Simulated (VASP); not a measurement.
# LiMg (P-6m2) in VASP: further runs

The runs below take LiMg through single point, with r2SCAN.

All numbers are computed with VASP 6.6.1; they aren't measurements. Logs are shortened: lines on timing, memory, paths and dates and some standing lists are left out, and cuts for length are marked.

## 1. The cell of the first run

The structure is hexagonal, space group P-6m2 (No. 187). The conventional cell has a = 3.001 Å, b = 3.001 Å, c = 4.852 Å, α = 90.00°, β = 90.00°, γ = 120.00°. Within 3.9 Å of Li (site symmetry -6m2) lie 6 Mg at 2.98 Å and 6 Li at 3.00 Å. Within 3.9 Å of Mg (site symmetry -6m2) lie 6 Li at 2.98 Å and 6 Mg at 3.00 Å.

## 2. Single point, r2SCAN

Contents of POSCAR:

```
LiMg
1.0
    3.0012237520      0.0000000000      0.0000000000
   -1.5006118760      2.5991360429      0.0000000000
    0.0000000000      0.0000000000      4.8520379377
Li Mg
1 1
Direct
    0.0000000000      0.0000000000      0.0000000000
    0.6666666667      0.3333333333      0.5000000000
```

Contents of INCAR.step1:

```
SYSTEM = LiMg
PREC     = Accurate       ! precision mode
ENCUT    = 520            ! plane-wave cutoff, eV
ISMEAR   = -1             ! smearing method
SIGMA    = 0.05           ! smearing width, eV
LREAL    = .False.        ! projectors in reciprocal space
LASPH    = .True.         ! aspherical terms in the spheres
NELM     = 100            ! most SCF steps
NBANDS   = 10             ! bands
GGA      = PE             ! functional
ALGO     = Normal         ! electronic algorithm
EDIFF    = 1E-4           ! SCF threshold, eV
LWAVE    = .True.         ! write WAVECAR
LCHARG   = .False.        ! write CHGCAR
```

Contents of INCAR.step2:

```
SYSTEM = LiMg
PREC     = Accurate       ! precision mode
ENCUT    = 520            ! plane-wave cutoff, eV
EDIFF    = 1E-6           ! SCF threshold, eV
ISMEAR   = -1             ! smearing method
SIGMA    = 0.05           ! smearing width, eV
LREAL    = .False.        ! projectors in reciprocal space
LASPH    = .True.         ! aspherical terms in the spheres
NELM     = 100            ! most SCF steps
ALGO     = Normal         ! electronic algorithm
ISIF     = 2              ! what is computed and relaxed
LWAVE    = .False.        ! write WAVECAR
LCHARG   = .False.        ! write CHGCAR
METAGGA  = R2SCAN         ! meta-GGA
LMIXTAU  = .True.       
NBANDS   = 10             ! bands
ISTART   = 1
```

Contents of KPOINTS:

```
Automatic mesh
0
Gamma
  11 11 6
  0 0 0
```

Potentials or basis: VASP PAW PBE potentials, release 64 (Li_sv, Mg).

Run with:

```sh
> cat potpaw_PBE.64/Li_sv/POTCAR potpaw_PBE.64/Mg/POTCAR > POTCAR
> cp INCAR.step1 INCAR
> mpirun -np 1 vasp_std > vasp.out
> cp INCAR.step2 INCAR
> mpirun -np 1 vasp_std > vasp.out
```

OUTCAR:

```text
SYSTEM = LiMg
   PREC = Accurate
   ENCUT = 520
   EDIFF = 1E-6
   ISMEAR = -1
   LREAL = .False.
   LASPH = .True.
   NELM = 100
   ISIF = 2
   METAGGA = R2SCAN
   ISTART = 1

 ion  position               nearest neighbor table
   1  0.000  0.000  0.000-   2 2.98   2 2.98   2 2.98   2 2.98   2 2.98   2 2.98
   2  0.667  0.333  0.500-   1 2.98   1 2.98   1 2.98   1 2.98   1 2.98   1 2.98

  LATTYP: Found a hexagonal cell.
 ALAT       =     3.0012237520
 C/A-ratio  =     1.6166865048

  Lattice vectors:

 A1 = (   3.0012237520,   0.0000000000,   0.0000000000)
 A2 = (  -1.5006118760,   2.5991360429,   0.0000000000)
 A3 = (   0.0000000000,   0.0000000000,   4.8520379377)

Analysis of symmetry for initial positions (statically):
=====================================================================
 Subroutine PRICEL returns:
 Original cell was already a primitive cell.

 Routine SETGRP: Setting up the symmetry group for a
 hexagonal supercell.

 Subroutine GETGRP returns: Found 12 space group operations
 (whereof 12 operations were pure point group operations)
 out of a pool of 24 trial point group operations.

The static configuration has the point symmetry D_3h.

Analysis of symmetry for dynamics (positions and initial velocities):
=====================================================================
 Subroutine PRICEL returns:
 Original cell was already a primitive cell.

 Routine SETGRP: Setting up the symmetry group for a
 hexagonal supercell.

 Subroutine GETGRP returns: Found 12 space group operations
 (whereof 12 operations were pure point group operations)
 out of a pool of 24 trial point group operations.

The dynamic configuration has the point symmetry D_3h.

 Subroutine INISYM returns: Found 12 space group operations
 (whereof 12 operations are pure point group operations),
 and found     1 'primitive' translations

----------------------------------------------------------------------------------------

                                     Primitive cell

  volume of cell :      37.8488

  direct lattice vectors                    reciprocal lattice vectors
     3.001223752  0.000000000  0.000000000     0.333197416  0.192371616  0.000000000
    -1.500611876  2.599136043  0.000000000     0.000000000  0.384743231  0.000000000
     0.000000000  0.000000000  4.852037938     0.000000000  0.000000000  0.206098966

  length of vectors
     3.001223752  3.001223779  4.852037938     0.384743235  0.384743231  0.206098966

  position of ions in fractional coordinates (direct lattice)
     0.000000000  0.000000000  0.000000000
     0.666666667  0.333333333  0.500000000

  ion indices of the primitive-cell ions
   primitive index   ion index
                 1           1
                 2           2

----------------------------------------------------------------------------------------

 KPOINTS: Automatic mesh

Automatic generation of k-mesh.
 Grid dimensions read from file:
 generate k-points for:   11   11    6

 Generating k-lattice:

  Cartesian coordinates                     Fractional coordinates (reciprocal lattice)
     0.030290674  0.017488329  0.000000000     0.090909091  0.000000000  0.000000000
     0.000000000  0.034976657  0.000000000     0.000000000  0.090909091  0.000000000
     0.000000000  0.000000000  0.034349828     0.000000000  0.000000000  0.166666667

  Length of vectors
     0.034976658  0.034976657  0.034349828

  Shift w.r.t. Gamma in fractional coordinates (k-lattice)
     0.000000000  0.000000000  0.000000000

 Subroutine IBZKPT returns following result:
 ===========================================

 Found     64 irreducible k-points:

 Following reciprocal coordinates:
            Coordinates               Weight
  0.000000  0.000000  0.000000      1.000000
  0.090909  0.000000  0.000000      6.000000
  0.181818 -0.000000  0.000000      6.000000
  0.272727  0.000000  0.000000      6.000000
  0.363636  0.000000  0.000000      6.000000
  0.454545  0.000000  0.000000      6.000000
[... 16 lines left out ...]
  0.090909  0.090909  0.166667     12.000000
  0.181818  0.090909  0.166667     24.000000
 [... further k-points ...]
   k-points           NKPTS =     64   k-points in BZ     NKDIM =     64   number of bands    NBANDS=     10
   number of dos      NEDOS =    301   number of ions     NIONS =      2
   total plane-waves  NPLWV =  20736
   dimension x,y,z NGX =    24 NGY =   24 NGZ =   36
   dimension x,y,z NGXF=    48 NGYF=   48 NGZF=   72
   ions per type =               1   1
   NGX,Y,Z   is equivalent  to a cutoff of  13.29, 13.29, 12.33 a.u.
   NGXF,Y,Z  is equivalent  to a cutoff of  26.59, 26.59, 24.67 a.u.
 SYSTEM =  LiMg
   PREC   = accura    normal or accurate (medium, high low for compatibility)
   ISTART =      1    job   : 0-new  1-cont  2-samecut
   ICHARG =      0    charge: 1-file 2-atom 10-const
   ISPIN  =      1    spin polarized calculation?
   LNONCOLLINEAR =      F non collinear calculations
   LSORBIT =      F    spin-orbit coupling
   LASPH  =      T    aspherical Exc in radial PAW
   ENCUT  =  520.0 eV  38.22 Ry    6.18 a.u.   5.58  5.58  9.02*2*pi/ulx,y,z
   NELM   =    100;   NELMIN=  2; NELMDL=  0     # of ELM steps
   EDIFF  = 0.1E-05   stopping-criterion for ELM
   LREAL  =      F    real-space projection
   EDIFFG = 0.1E-04   stopping-criterion for IOM
   NSW    =      0    number of steps for IOM
   IBRION =     -1    ionic relax: 0-MD 1-quasi-New 2-CG
   NFREE  =      0    steps in history (QN), initial steepest desc. (CG)
   ISIF   =      2    stress and relaxation
   ISYM   =      2    0-nonsym 1-usesym 2-fastsym
   POTIM  = 0.5000    time-step for ionic-motion
   TEBEG  =    0.0;   TEEND  =   0.0 temperature during run
   PSTRESS=    0.0 pullay stress
   NELECT =       5.0000    total number of electrons
   NUPDOWN=      -1.0000    fix difference up-down
   EMIN   =  10.00;   EMAX   =-10.00  energy-range for DOS
   EFERMI =   0.00;   METHOD = LEGACY
   ISMEAR =    -1;   SIGMA  =   0.05  broadening in eV -4-tet -1-fermi 0-gaus
   EFERMI_NEDOS =   21; number of points for ismear=-14 and -15
   IALGO  =     38    algorithm
   IMIX   =      4    mixing-type and parameters
     AMIX     =   0.40;   BMIX     =  1.00
     AMIX_MAG =   1.60;   BMIX_MAG =  1.00
  volume/ion in A,a.u.               =      18.92       127.71
  Fermi-wavevector in a.u.,A,eV,Ry     =   0.833773  1.575602  9.458455  0.695177
  Thomas-Fermi vector in A             =   1.947053
   LORBIT       =      0    0 simple, 1 ext, 2 COOP (PROOUT), +10 PAW based schemes
   METAGGA = R2SCAN    functional components
   LHFCALC =     F    Hartree Fock is set to
   AEXX    =    0.0000 exact exchange contribution
   IVDW    =     0    specifies the selected vdW correction
   LEPSILON=     F    determine dielectric tensor
   LRPA    =     F    only Hartree local field effects (RPA)
 non-spin polarized calculation
  energy-cutoff  :      520.00
  volume of cell :       37.85
 maximum number of plane-waves:      1039
 NGX is ok and might be reduce to    24
   NGX = 11   NGY = 11   NGZ = 19

 number of electron       4.9999999 magnetization

 Free energy of the ion-electron system (eV)
  ---------------------------------------------------
  ext. energy  EPLUGINS =         0.00000000
  ---------------------------------------------------
  free energy    TOTEN  =        -6.53803060 eV

  energy without entropy =       -6.52994622  energy(sigma->0) =       -6.53398841

 E-fermi :   2.1746     XC(G=0):  -8.7282

 val. band max:        2.1421112467   @ k =   0.4545   0.0000   0.1667
 cond. band min:       2.1847897503   @ k =   0.4545   0.0000   0.3333
 fundamental gap:      0.0426785036
 Fermi energy:         2.1745843497

 k-point     1 :       0.0000    0.0000    0.0000
  band No.  band energies     occupation
      1     -45.5610      2.00000
      2      -4.2904      2.00000
      3       1.1282      2.00000
      4       3.6537      0.00000
      5      15.5295      0.00000
      6      15.5299      0.00000
      7      17.6188      0.00000
      8      17.6190      0.00000
      9      18.3177      0.00000
     10      19.9327      0.00000

 k-point     2 :       0.0909    0.0000    0.0000
  band No.  band energies     occupation
      1     -45.5596      2.00000
      2      -4.1069      2.00000
      3       1.3133      2.00000
      4       3.7657      0.00000
      5      13.4551      0.00000
      6      14.6202      0.00000
      7      16.5840      0.00000
      8      18.6204      0.00000
      9      18.7623      0.00000
     10      19.3244      0.00000

 k-point     3 :       0.1818   -0.0000    0.0000
  band No.  band energies     occupation
      1     -45.5561      2.00000
      2      -3.5591      2.00000
      3       1.8683      1.99564
      4       4.0791      0.00000
      5      10.4824      0.00000
      6      13.3814      0.00000
      7      14.9652      0.00000
      8      16.1966      0.00000
      9      17.4471      0.00000
     10      18.7911      0.00000

 k-point     4 :       0.2727    0.0000    0.0000
  band No.  band energies     occupation
      1     -45.5514      2.00000
      2      -2.6558      2.00000
      3       2.7919      0.00001
      4       4.4312      0.00000
      5       7.8984      0.00000
      6      12.3895      0.00000
      7      13.0650      0.00000
      8      13.0980      0.00000
      9      16.3521      0.00000
     10      18.1011      0.00000
[... 222 lines left out ...]
 k-point    22 :       0.4545    0.0000    0.1667
  band No.  band energies     occupation
      1     -45.5447      2.00000
      2       0.2483      2.00000
      3       2.1421      1.31378
      4       4.8515      0.00000
      5       6.5003      0.00000
      6       9.2009      0.00000
      7      10.8397      0.00000
      8      11.5399      0.00000
      9      15.1193      0.00000
     10      15.6076      0.00000

 k-point    23 :       0.0909    0.0909    0.1667
  band No.  band energies     occupation
      1     -45.5572      2.00000
      2      -3.6236      2.00000
      3       0.7900      2.00000
      4       5.2353      0.00000
      5      11.7364      0.00000
      6      12.8020      0.00000
      7      15.9820      0.00000
      8      16.3469      0.00000
      9      17.0198      0.00000
     10      18.1242      0.00000

 k-point    24 :       0.1818    0.0909    0.1667
  band No.  band energies     occupation
      1     -45.5531      2.00000
      2      -2.8925      2.00000
      3       1.4531      2.00000
      4       5.6563      0.00000
      5       9.1935      0.00000
      6      11.2312      0.00000
      7      13.5519      0.00000
      8      15.1194      0.00000
      9      16.6992      0.00000
     10      17.2163      0.00000

 [... further k-points ...]
[... 5 lines left out ...]
  --------------------------------------------------------------------------------------
  -------------------------------------------------------------------------------------
  Total        0.8225706      0.8225706      0.7424075      0.0000000      0.0000000      0.0000000
  in kB       34.8202740     34.8202748     31.4268870      0.0000000      0.0000000      0.0000000
  external PRESSURE =      33.6891453 kB  Pullay stress =       0.0000000 kB

 VOLUME and BASIS-vectors are now :
 -----------------------------------------------------------------------------
  energy-cutoff  :      520.00
  volume of cell :       37.85
      direct lattice vectors                 reciprocal lattice vectors
     3.001223752  0.000000000  0.000000000     0.333197416  0.192371616  0.000000000
    -1.500611876  2.599136043  0.000000000     0.000000000  0.384743231  0.000000000
     0.000000000  0.000000000  4.852037938     0.000000000  0.000000000  0.206098966

 POSITION                                       TOTAL-FORCE (eV/Angst)
 -----------------------------------------------------------------------------------
      0.00000      0.00000      0.00000         0.000000      0.000000      0.000000
      1.50061      0.86638      2.42602        -0.000000      0.000000      0.000000
 -----------------------------------------------------------------------------------
    total drift:                               -0.000000      0.000000     -0.000000

  FREE ENERGIE OF THE ION-ELECTRON SYSTEM (eV)
  ---------------------------------------------------
  free  energy   TOTEN  =        -6.5380305952 eV

  energy  without entropy=       -6.5299462208  energy(sigma->0) =       -6.53398841
```

It took 30 s on 1 thread of Intel Xeon 6975P-C (Granite Rapids), shared host; peak memory 0.17 GiB.

Results:

```
Free energy            : -6.5380 eV
Band gap on the k mesh : zero (an odd number of electrons rules out a gap without spin polarisation)
```

Levels at points of the mesh, in eV from the Fermi level:
| k point | band 1 | band 2 | band 3 | band 4 | band 5 | band 6 | band 7 |
| --- | --- | --- | --- | --- | --- | --- | --- |
| (0.00, 0.00, 0.00) | -47.74 | -6.46 | -1.05 | 1.48 | 13.35 | 13.36 | 15.44 |
| (0.00, 0.00, 0.50) | -47.74 | -5.88 | -3.47 | 6.85 | 8.80 | 14.61 | 14.61 |

Caveat: the cutoff is under 1.25 times the usual one of these potentials, so pressure, stress and relaxed cells hold a basis-set (Pulay) error; the PAW data sets were made with another functional, which shifts forces and pressure a little.

## 3. Single point, r2SCAN

This run uses another cell than the first one, of 19.45 Å³/atom.

Contents of POSCAR:

```
LiMg
1.0
    3.0287594530      0.0000000000      0.0000000000
   -1.5143797265      2.6229826598      0.0000000000
    0.0000000000      0.0000000000      4.8965545338
Li Mg
1 1
Direct
    0.0000000000      0.0000000000      0.0000000000
    0.6666666667      0.3333333333      0.5000000000
```

Contents of INCAR.step1:

```
  ALGO = Normal
  EDIFF = 1E-4
  ENCUT = 520
  GGA = PE
  ISMEAR = -1
  LASPH = T
  LCHARG = F
  LREAL = F
  LWAVE = T
  NBANDS = 10
  NELM = 100
  PREC = Accurate
  SIGMA = 0.05
```

Contents of INCAR.step2:

```
  ALGO = Normal
  EDIFF = 1E-6
  ENCUT = 520
  ISIF = 2
  ISMEAR = -1
  ISTART = 1
  LASPH = T
  LCHARG = T
  LELF = T
  LMIXTAU = T
  LREAL = F
  LVHAR = T
  LWAVE = F
  METAGGA = R2SCAN
  NBANDS = 10
  NELM = 100
  PREC = Accurate
  SIGMA = 0.05
```

Contents of KPOINTS:

```
k-points
0
Gamma
  11 11 6
```

Potentials or basis: VASP PAW PBE potentials, release 64 (Li_sv, Mg).

Run with:

```sh
> cat potpaw_PBE.64/Li_sv/POTCAR potpaw_PBE.64/Mg/POTCAR > POTCAR
> cp INCAR.step1 INCAR
> mpirun -np 1 vasp_std > vasp.out
> cp INCAR.step2 INCAR
> mpirun -np 1 vasp_std > vasp.out
```

Run time: 40 s. Hardware: 1 thread of Intel Xeon 6975P-C (Granite Rapids), shared host; peak memory 0.17 GiB.

Results (log left out):

* Free energy: -6.5581 eV
* Band gap on the k mesh: zero (an odd number of electrons rules out a gap without spin polarisation)

Levels at points of the mesh, in eV from the Fermi level:
| k point | band 1 | band 2 | band 3 | band 4 | band 5 | band 6 |
| --- | --- | --- | --- | --- | --- | --- |
| (0.00, 0.00, 0.00) | -47.77 | -6.38 | -1.02 | 1.42 | 13.14 | 13.14 |
| (0.00, 0.00, 0.50) | -47.77 | -5.80 | -3.43 | 6.75 | 8.62 | 14.39 |

Caveat: the cutoff is under 1.25 times the usual one of these potentials, so pressure, stress and relaxed cells hold a basis-set (Pulay) error; the PAW data sets were made with another functional, which shifts forces and pressure a little.
